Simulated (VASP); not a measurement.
## Relaxed cell of ScF3: a test of cutoff and mesh

Aim: test the relaxed volume of ScF3 against cutoff and mesh. The starting structure is a measured crystal structure from the Crystallography Open Database. The first relaxation on each setting starts from this cell expanded by 3 % in volume.

Calculated with VASP 6.6.1; Kohn-Sham DFT with plane waves and PAW; PBEsol.

## Step 1: Starting point

It takes space group Pm-3m (No. 221, cubic). Conventional cell: a = 4.012 Å, b = 4.012 Å, c = 4.012 Å, α = 90.00°, β = 90.00°, γ = 90.00°. Nearest to Sc lie 6 F at 2.01 Å. Nearest to F lie 2 Sc at 2.01 Å. Farther neighbours and most contacts between anions are not listed.

## Step 2: Reference relaxation

INCAR reads:

```
SYSTEM = ScF3
PREC = Accurate
ENCUT = 520
EDIFF = 1E-06
NELM = 100
ISMEAR = 0
SIGMA = 0.03
LREAL = .FALSE.
ALGO = Normal
GGA = PS
NBANDS = 22
LORBIT = 11
LWAVE = .FALSE.
LCHARG = .FALSE.
KPAR = 4
IBRION = 2
NSW = 50
ISIF = 3
EDIFFG = -0.004
```

POSCAR reads:

```
ScF3
1.0
    4.0521798115      0.0000000000      0.0000000000
    0.0000000000      4.0521798115      0.0000000000
    0.0000000000      0.0000000000      4.0521798115
Sc F
1 3
Direct
    0.0000000000      0.0000000000      0.0000000000
    0.0000000000      0.0000000000      0.5000000000
    0.0000000000      0.5000000000      0.0000000000
    0.5000000000      0.0000000000      0.0000000000
```

KPOINTS reads:

```
Automatic mesh
0
Gamma
6 6 6
0 0 0
```

Potentials, in the order of the species: Sc_sv and F (PBE family, release 64).

The run is started by

```console
mpirun -np 4 vasp_std
```

The program printed:

```text
[banner, memory and clock lines left out]
running    4 mpi-ranks, on    1 nodes
 distrk:  each k-point on    1 cores,    4 groups
 distr:  one band on    1 cores,    1 groups

 POSCAR found type information on POSCAR ScF
 POSCAR found :  2 types and       4 ions
|                                                                             |
|               ----> ADVICE to this user running VASP <----                  |
|                                                                             |
|     You enforced a specific xc type in the INCAR file but a different       |
|     [... a line on the potential file left out ...]
|     I HOPE YOU KNOW WHAT YOU ARE DOING!                                     |
|                                                                             |

 LDA part: xc-table for (Slater+PW92), standard interpolation
 POSCAR, INCAR and KPOINTS ok, starting setup
 FFT: planning ... GRIDC
 FFT: planning ... GRID_SOFT
 FFT: planning ... GRID
 WAVECAR not read
 entering main loop
       N       E                     dE             d eps       ncg     rms          rms(c)
DAV:   1     0.421927821598E+03    0.42193E+03   -0.15508E+04   880   0.148E+03
DAV:   2     0.110809620648E+02   -0.41085E+03   -0.39643E+03  1146   0.455E+02
DAV:   3    -0.311938824366E+02   -0.42275E+02   -0.41476E+02  1204   0.164E+02
DAV:   4    -0.326105308138E+02   -0.14166E+01   -0.14146E+01  1158   0.285E+01
DAV:   5    -0.326379059354E+02   -0.27375E-01   -0.27372E-01  1070   0.410E+00    0.155E+01
DAV:   6    -0.283639079493E+02    0.42740E+01   -0.14238E+01  1378   0.499E+01    0.686E+00
DAV:   7    -0.283300634807E+02    0.33844E-01   -0.11619E+00  1210   0.802E+00    0.398E+00
DAV:   8    -0.283128071462E+02    0.17256E-01   -0.40275E-01  1238   0.611E+00    0.100E+00
DAV:   9    -0.282982217862E+02    0.14585E-01   -0.51070E-02  1200   0.177E+00    0.248E-01
DAV:  10    -0.283008119192E+02   -0.25901E-02   -0.53962E-03  1016   0.128E+00    0.226E-01
DAV:  11    -0.283004924443E+02    0.31947E-03   -0.70628E-03  1228   0.111E+00    0.133E-01
DAV:  12    -0.283003202012E+02    0.17224E-03   -0.81694E-04  1176   0.502E-01    0.182E-02
DAV:  13    -0.283003273062E+02   -0.71049E-05   -0.57605E-05  1016   0.645E-02    0.160E-02
DAV:  14    -0.283003239866E+02    0.33196E-05   -0.91844E-06  1168   0.520E-02    0.378E-03
DAV:  15    -0.283003241775E+02   -0.19088E-06   -0.15954E-06   648   0.102E-02
   1 F= -.28300324E+02 E0= -.28300324E+02  d E =-.283003E+02
 curvature:   0.00 expect dE= 0.000E+00 dE for cont linesearch  0.000E+00
 trial: gam= 0.00000 g(F)=  0.000E+00 g(S)=  0.200E-01 ort = 0.000E+00 (trialstep = 0.100E+01)
 search vector abs. value=  0.200E-01
 bond charge predicted
       N       E                     dE             d eps       ncg     rms          rms(c)
DAV:   1    -0.285256068325E+02   -0.22528E+00   -0.52721E+00  1060   0.230E+01    0.408E+00
DAV:   2    -0.283281256109E+02    0.19748E+00   -0.82333E-01   970   0.680E+00    0.122E+00
DAV:   3    -0.283090259359E+02    0.19100E-01   -0.38628E-02  1102   0.383E+00    0.402E-01
DAV:   4    -0.283061510966E+02    0.28748E-02   -0.63438E-03  1204   0.104E+00    0.200E-01
DAV:   5    -0.283059873594E+02    0.16374E-03   -0.96443E-04   912   0.262E-01    0.512E-02
DAV:   6    -0.283059863781E+02    0.98131E-06   -0.67150E-05  1244   0.105E-01    0.173E-02
DAV:   7    -0.283059882091E+02   -0.18311E-05   -0.70661E-06   886   0.221E-02    0.274E-03
DAV:   8    -0.283059886281E+02   -0.41899E-06   -0.42164E-07   584   0.117E-02
   2 F= -.28305989E+02 E0= -.28305989E+02  d E =-.566445E-02
 trial-energy change:   -0.005664  1 .order   -0.005616   -0.020001    0.008769
 step:   0.6973(harm=  0.6952)  dis= 0.00000  next Energy=   -28.307314 (dE=-0.699E-02)
 bond charge predicted
       N       E                     dE             d eps       ncg     rms          rms(c)
DAV:   1    -0.283273808321E+02   -0.21393E-01   -0.48547E-01  1060   0.703E+00    0.122E+00
DAV:   2    -0.283094058839E+02    0.17975E-01   -0.73817E-02   970   0.204E+00    0.355E-01
DAV:   3    -0.283076365541E+02    0.17693E-02   -0.31106E-03  1096   0.107E+00    0.124E-01
DAV:   4    -0.283073590815E+02    0.27747E-03   -0.65941E-04  1218   0.325E-01    0.497E-02
DAV:   5    -0.283073416422E+02    0.17439E-04   -0.79433E-05   996   0.827E-02    0.884E-03
DAV:   6    -0.283073406657E+02    0.97651E-06   -0.67001E-06  1140   0.343E-02
   3 F= -.28307341E+02 E0= -.28307341E+02  d E =-.701649E-02
 curvature:  -0.35 expect dE=-0.932E-07 dE for cont linesearch -0.932E-07
 trial: gam= 0.00000 g(F)=  0.510E-67 g(S)=  0.268E-06 ort =-0.732E-04 (trialstep = 0.939E+00)
 search vector abs. value=  0.268E-06
 reached required accuracy - stopping structural energy minimisation
```

Run time: 16 s. Hardware: 4 MPI ranks of AMD EPYC 7R43, shared host; peak memory 0.62 GiB; 62 s of CPU time.

The logs omit lines about the potential files and the build; timing stands in the text.

OUTCAR, selected parts (step 2):

```text
ion  position               nearest neighbor table
   1  0.000  0.000  0.000-   2 2.03   3 2.03   4 2.03   2 2.03   3 2.03   4 2.03
   2  0.000  0.000  0.500-   1 2.03   1 2.03
   3  0.000  0.500  0.000-   1 2.03   1 2.03
   4  0.500  0.000  0.000-   1 2.03   1 2.03

  LATTYP: Found a simple cubic cell.
 ALAT       =     4.0521798115

 Subroutine GETGRP returns: Found 48 space group operations
 (whereof 48 operations were pure point group operations)

The static configuration has the point symmetry O_h .

 Found     20 irreducible k-points:

   k-points           NKPTS =     20   k-points in BZ     NKDIM =     20   number of bands    NBANDS=     22

   dimension x,y,z NGX =    30 NGY =   30 NGZ =   30
   dimension x,y,z NGXF=    60 NGYF=   60 NGZF=   60

   ENCUT  =  520.0 eV  38.22 Ry    6.18 a.u.   7.53  7.53  7.53*2*pi/ulx,y,z

   NELECT =      32.0000    total number of electrons

 k-points in reciprocal lattice and weights: Automatic mesh
   0.00000000  0.00000000  0.00000000       0.005
   0.16666667  0.00000000  0.00000000       0.028
   0.33333333  0.00000000  0.00000000       0.028
   0.50000000  0.00000000  0.00000000       0.014
   0.16666667  0.16666667  0.00000000       0.056
   0.33333333  0.16666667  0.00000000       0.111
   0.50000000  0.16666667  0.00000000       0.056
   0.33333333  0.33333333  0.00000000       0.056
   0.50000000  0.33333333  0.00000000       0.056
[...]
0.50000000  0.50000000  0.33333333       0.028
   0.50000000  0.50000000  0.50000000       0.005

 average (electrostatic) potential at core
       1 -50.9715       2 -79.5415       3 -79.5415       4 -79.5415

 E-fermi :  -3.3235

 k-point     1 :       0.0000    0.0000    0.0000
  band No.  band energies     occupation
    ...
     12      -4.1890      2.00000
     13      -4.1890      2.00000
     14      -4.1424      2.00000
     15      -4.1424      2.00000
     16      -4.1424      2.00000
     17       2.5900      0.00000
     18       2.5900      0.00000
     19       2.5900      0.00000
     20       4.2387      0.00000
     21       4.2387      0.00000
    ...

 k-point     2 :       0.1667    0.0000    0.0000
  band No.  band energies     occupation
    ...
     12      -4.3056      2.00000
     13      -4.3056      2.00000
     14      -4.2189      2.00000
     15      -4.1558      2.00000
     16      -4.1558      2.00000
     17       2.5995      0.00000
     18       2.8118      0.00000
     19       2.8118      0.00000
     20       4.2456      0.00000
     21       4.5182      0.00000
    ...

 k-point     3 :       0.3333    0.0000    0.0000
  band No.  band energies     occupation
    ...
     12      -4.5826      2.00000
     13      -4.5826      2.00000
     14      -4.2778      2.00000
     15      -4.1535      2.00000
     16      -4.1535      2.00000
     17       2.6185      0.00000
     18       3.2521      0.00000
     19       3.2521      0.00000
     20       4.2588      0.00000
     21       5.1282      0.00000
    ...

  Total        0.0027217      0.0027217      0.0027217      0.0000000      0.0000000      0.0000000
  in kB        0.0667825      0.0667825      0.0667825      0.0000000      0.0000000      0.0000000
  external PRESSURE =       0.0667825 kB  Pullay stress =       0.0000000 kB

  energy-cutoff  :      520.00
  volume of cell :       65.30
      direct lattice vectors                 reciprocal lattice vectors
     4.026841170 -0.000000000  0.000000000     0.248333609  0.000000000 -0.000000000
     0.000000000  4.026841170  0.000000000     0.000000000  0.248333609  0.000000000
     0.000000000 -0.000000000  4.026841170    -0.000000000 -0.000000000  0.248333609

 POSITION                                       TOTAL-FORCE (eV/Angst)
 -----------------------------------------------------------------------------------
      0.00000      0.00000      0.00000        -0.000000      0.000000      0.000000
      0.00000     -0.00000      2.01342         0.000000     -0.000000      0.000000
      0.00000      2.01342      0.00000        -0.000000      0.000000      0.000000
      2.01342     -0.00000      0.00000        -0.000000      0.000000      0.000000
 -----------------------------------------------------------------------------------
    total drift:                               -0.000000      0.000000      0.000000

  FREE ENERGIE OF THE ION-ELECTRON SYSTEM (eV)
  ---------------------------------------------------
  free  energy   TOTEN  =       -28.3073406657 eV

  energy  without entropy=      -28.3073406657  energy(sigma->0) =      -28.30734067

 reached required accuracy - stopping structural energy minimisation

 total charge
# of ion       s       p       d       tot
------------------------------------------
    1        2.196   6.264   0.963   9.423
    2        1.734   4.380   0.000   6.114
    3        1.734   4.380   0.000   6.114
    4        1.734   4.380   0.000   6.114
--------------------------------------------------
tot          7.398  19.405   0.963  27.765

[... 3 further parts left out ...]
```

CONTCAR:

```
ScF3
   1.00000000000000
     4.0268411697904138   -0.0000000000000000    0.0000000000000000
     0.0000000000000000    4.0268411697904138    0.0000000000000000
     0.0000000000000000   -0.0000000000000000    4.0268411697904138
  Sc              F
     1     3
Direct
     0.0000000000000000    0.0000000000000000    0.0000000000000000
     0.0000000000000000    0.0000000000000000    0.5000000000000000
     0.0000000000000000    0.5000000000000000    0.0000000000000000
     0.5000000000000000    0.0000000000000000    0.0000000000000000
```

The PAW data sets were made with PBE, which is usual practice but a small mismatch for other functionals. The run keeps the 48 symmetry operations of its start, so it cannot find a distortion of lower symmetry.

The reference relaxation ends at 16.324 Å³ an atom.

## Step 3: Relaxation with a cutoff of 400 eV

Against step 2 the input has ENCUT = 400. This run starts from the cell of an earlier relaxation, which isn't shown; the restart sets up the plane waves anew.

Changes to INCAR since step 2:

```diff
@@ -2,3 +2,3 @@
 PREC = Accurate
-ENCUT = 520
+ENCUT = 400
 EDIFF = 1E-06
```

POSCAR reads:

```
ScF3
1.0
    3.9600878209      0.0000000000      0.0000000000
    0.0000000000      3.9600878209      0.0000000000
    0.0000000000      0.0000000000      3.9600878209
Sc F
1 3
Direct
    0.0000000000      0.0000000000      0.0000000000
    0.0000000000      0.0000000000      0.5000000000
    0.0000000000      0.5000000000      0.0000000000
    0.5000000000      0.0000000000      0.0000000000
```

KPOINTS is that of step 2.

The run is started by

```console
mpirun -np 4 vasp_std
```

The program printed:

```text
[banner, memory and clock lines left out]
running    4 mpi-ranks, on    1 nodes
[...]
[... a notice as in an earlier step ...]

 LDA part: xc-table for (Slater+PW92), standard interpolation
 POSCAR, INCAR and KPOINTS ok, starting setup
[...]
entering main loop
       N       E                     dE             d eps       ncg     rms          rms(c)
DAV:   1     0.381906459221E+03    0.38191E+03   -0.13661E+04   880   0.122E+03
DAV:   2     0.220566944174E+00   -0.38169E+03   -0.36658E+03  1172   0.435E+02
DAV:   3    -0.315441450622E+02   -0.31765E+02   -0.31443E+02  1220   0.148E+02
DAV:   4    -0.322575583791E+02   -0.71341E+00   -0.71224E+00  1136   0.220E+01
[...]
DAV:  13    -0.283037636186E+02    0.48955E-06   -0.47613E-05  1172   0.766E-02    0.173E-02
DAV:  14    -0.283037592403E+02    0.43784E-05   -0.16224E-05  1266   0.501E-02    0.204E-03
DAV:  15    -0.283037594368E+02   -0.19659E-06   -0.50700E-07   638   0.857E-03
   1 F= -.28303759E+02 E0= -.28303759E+02  d E =-.283038E+02
[...]
DAV:   7    -0.282919324671E+02   -0.51821E-05   -0.44625E-06   964   0.180E-02    0.373E-03
DAV:   8    -0.282919330158E+02   -0.54868E-06   -0.39875E-07   632   0.741E-03
   2 F= -.28291933E+02 E0= -.28291933E+02  d E =0.118264E-01
 trial-energy change:    0.011826  1 .order    0.011826   -0.055843    0.079496
 step:   0.4126(harm=  0.4126)  dis= 0.00000  next Energy=   -28.315280 (dE=-0.115E-01)
[...]
N       E                     dE             d eps       ncg     rms          rms(c)
DAV:   1    -0.285120526539E+02   -0.22012E+00   -0.49071E+00  1060   0.226E+01    0.393E+00
DAV:   2    -0.283362983572E+02    0.17575E+00   -0.64376E-01  1032   0.606E+00    0.130E+00
DAV:   3    -0.283179076743E+02    0.18391E-01   -0.33139E-02  1072   0.348E+00    0.365E-01
DAV:   4    -0.283155407281E+02    0.23669E-02   -0.62084E-03  1222   0.967E-01    0.160E-01
DAV:   5    -0.283154318955E+02    0.10883E-03   -0.56570E-04   984   0.238E-01    0.241E-02
DAV:   6    -0.283154363782E+02   -0.44827E-05   -0.20565E-05  1182   0.525E-02    0.926E-03
DAV:   7    -0.283154369953E+02   -0.61707E-06   -0.75794E-07   568   0.994E-03
   3 F= -.28315437E+02 E0= -.28315437E+02  d E =-.116776E-01
[...]
reached required accuracy - stopping structural energy minimisation
```

Wall time 11 s (4 MPI ranks); peak memory 0.52 GiB.

OUTCAR, selected parts (step 3):

```text
  Total       -0.0035288     -0.0035288     -0.0035288     -0.0000000      0.0000000      0.0000000
  in kB       -0.0927467     -0.0927467     -0.0927467     -0.0000000      0.0000000      0.0000000
  external PRESSURE =      -0.0927467 kB  Pullay stress =       0.0000000 kB

 POSITION                                       TOTAL-FORCE (eV/Angst)
 -----------------------------------------------------------------------------------
      0.00000      0.00000      0.00000         0.000000      0.000000      0.000000
     -0.00000     -0.00000      1.96780        -0.000000     -0.000000      0.000000
     -0.00000      1.96780     -0.00000         0.000000      0.000000      0.000000
      1.96780     -0.00000      0.00000         0.000000      0.000000      0.000000
 -----------------------------------------------------------------------------------
    total drift:                                0.000000      0.000000     -0.000000

  FREE ENERGIE OF THE ION-ELECTRON SYSTEM (eV)
  ---------------------------------------------------
  free  energy   TOTEN  =       -28.3154369953 eV

  energy  without entropy=      -28.3154369953  energy(sigma->0) =      -28.31543700

[... 2 parts as in an earlier step ...]

[... 2 further parts left out ...]
[key lines of the parts left out:]
E-fermi :  -3.1430
```

With a cutoff of 400 eV the cell ends at 15.240 Å³ an atom, -6.64 % from the reference, and since the restart alone still moved it by -1.8 % it may not have settled.

## Step 4: Relaxation with a 3×3×3 mesh

Against step 2 the input has a 3×3×3 mesh (also changed: KPAR and NCORE).

Changes to INCAR since step 3:

```diff
@@ -2,3 +2,3 @@
 PREC = Accurate
-ENCUT = 400
+ENCUT = 520
 EDIFF = 1E-06
@@ -14,3 +14,4 @@
 LCHARG = .FALSE.
-KPAR = 4
+KPAR = 2
+NCORE = 2
 IBRION = 2
```

POSCAR reads:

```
ScF3
1.0
    4.0521798115      0.0000000000      0.0000000000
    0.0000000000      4.0521798115      0.0000000000
    0.0000000000      0.0000000000      4.0521798115
Sc F
1 3
Direct
    0.0000000000      0.0000000000      0.0000000000
    0.0000000000      0.0000000000      0.5000000000
    0.0000000000      0.5000000000      0.0000000000
    0.5000000000      0.0000000000      0.0000000000
```

KPOINTS reads:

```
Automatic mesh
0
Gamma
3 3 3
0 0 0
```

The run is started by

```console
mpirun -np 4 vasp_std
```

The program printed:

```text
[banner, memory and clock lines left out]
running    4 mpi-ranks, on    1 nodes
[...]
[... a notice as in an earlier step ...]

 LDA part: xc-table for (Slater+PW92), standard interpolation
 POSCAR, INCAR and KPOINTS ok, starting setup
[...]
entering main loop
       N       E                     dE             d eps       ncg     rms          rms(c)
DAV:   1     0.434163619013E+03    0.43416E+03   -0.15824E+04   176   0.150E+03
DAV:   2     0.299439400630E+01   -0.43117E+03   -0.41882E+03   232   0.460E+02
DAV:   3    -0.315777500695E+02   -0.34572E+02   -0.34104E+02   244   0.157E+02
DAV:   4    -0.326122419899E+02   -0.10345E+01   -0.10319E+01   230   0.270E+01
[...]
DAV:  13    -0.282860746161E+02   -0.39269E-05   -0.53518E-05   218   0.712E-02    0.155E-02
DAV:  14    -0.282860710450E+02    0.35712E-05   -0.18005E-05   216   0.546E-02    0.193E-03
DAV:  15    -0.282860713260E+02   -0.28107E-06   -0.77550E-07   112   0.124E-02
   1 F= -.28286071E+02 E0= -.28286071E+02  d E =-.282861E+02
[...]
DAV:   7    -0.282912563404E+02   -0.24844E-05   -0.79934E-06   208   0.219E-02    0.233E-03
DAV:   8    -0.282912566278E+02   -0.28732E-06   -0.27089E-07   112   0.628E-03
   2 F= -.28291257E+02 E0= -.28291257E+02  d E =-.518530E-02
 trial-energy change:   -0.005185  1 .order   -0.005175   -0.018354    0.008004
 step:   0.6963(harm=  0.6963)  dis= 0.00000  next Energy=   -28.292462 (dE=-0.639E-02)
[...]
N       E                     dE             d eps       ncg     rms          rms(c)
DAV:   1    -0.283110220818E+02   -0.19766E-01   -0.44828E-01   200   0.674E+00    0.117E+00
DAV:   2    -0.282944196027E+02    0.16602E-01   -0.69325E-02   182   0.196E+00    0.338E-01
DAV:   3    -0.282927785512E+02    0.16411E-02   -0.28387E-03   218   0.100E+00    0.120E-01
DAV:   4    -0.282925166492E+02    0.26190E-03   -0.61517E-04   232   0.309E-01    0.462E-02
DAV:   5    -0.282925005411E+02    0.16108E-04   -0.72952E-05   184   0.803E-02    0.887E-03
DAV:   6    -0.282924995406E+02    0.10005E-05   -0.62666E-06   220   0.319E-02    0.324E-03
DAV:   7    -0.282924992434E+02    0.29727E-06   -0.35310E-07   112   0.796E-03
   3 F= -.28292499E+02 E0= -.28292499E+02  d E =-.642792E-02
[...]
reached required accuracy - stopping structural energy minimisation
```

It took 4 s on 4 MPI ranks; peak memory 0.45 GiB.

OUTCAR, selected parts (step 4):

```text
  Total        0.0049908      0.0049908      0.0049908      0.0000000      0.0000000     -0.0000000
  in kB        0.1223581      0.1223581      0.1223581      0.0000000      0.0000000     -0.0000000
  external PRESSURE =       0.1223581 kB  Pullay stress =       0.0000000 kB

 POSITION                                       TOTAL-FORCE (eV/Angst)
 -----------------------------------------------------------------------------------
      0.00000      0.00000      0.00000        -0.000000     -0.000000      0.000000
      0.00000      0.00000      2.01397         0.000000      0.000000      0.000000
      0.00000      2.01397     -0.00000        -0.000000     -0.000000      0.000000
      2.01397     -0.00000      0.00000        -0.000000     -0.000000      0.000000
 -----------------------------------------------------------------------------------
    total drift:                                0.000000      0.000000      0.000000

  FREE ENERGIE OF THE ION-ELECTRON SYSTEM (eV)
  ---------------------------------------------------
  free  energy   TOTEN  =       -28.2924992434 eV

  energy  without entropy=      -28.2924992434  energy(sigma->0) =      -28.29249924

[... 1 part as in an earlier step ...]

[... 3 further parts left out ...]
[key lines of the parts left out:]
E-fermi :  -3.4812
```

With a 3×3×3 mesh the cell ends at 16.338 Å³ an atom, +0.08 % from the reference.

(Continued in part 2 of 2.)

[Lines on the potential files, build, host, timing and source positions are cut from VASP's logs without a mark.]

[Logs are printed without paths, hosts, clocks, repeated set-up lines and the standing remarks that a program may print on its own settings, such as how far it seeks lower states.]

[Hosts, paths, dates, database ids (printed as entryN), source tags and the programs' standing remarks are cut or masked in the printed files.]
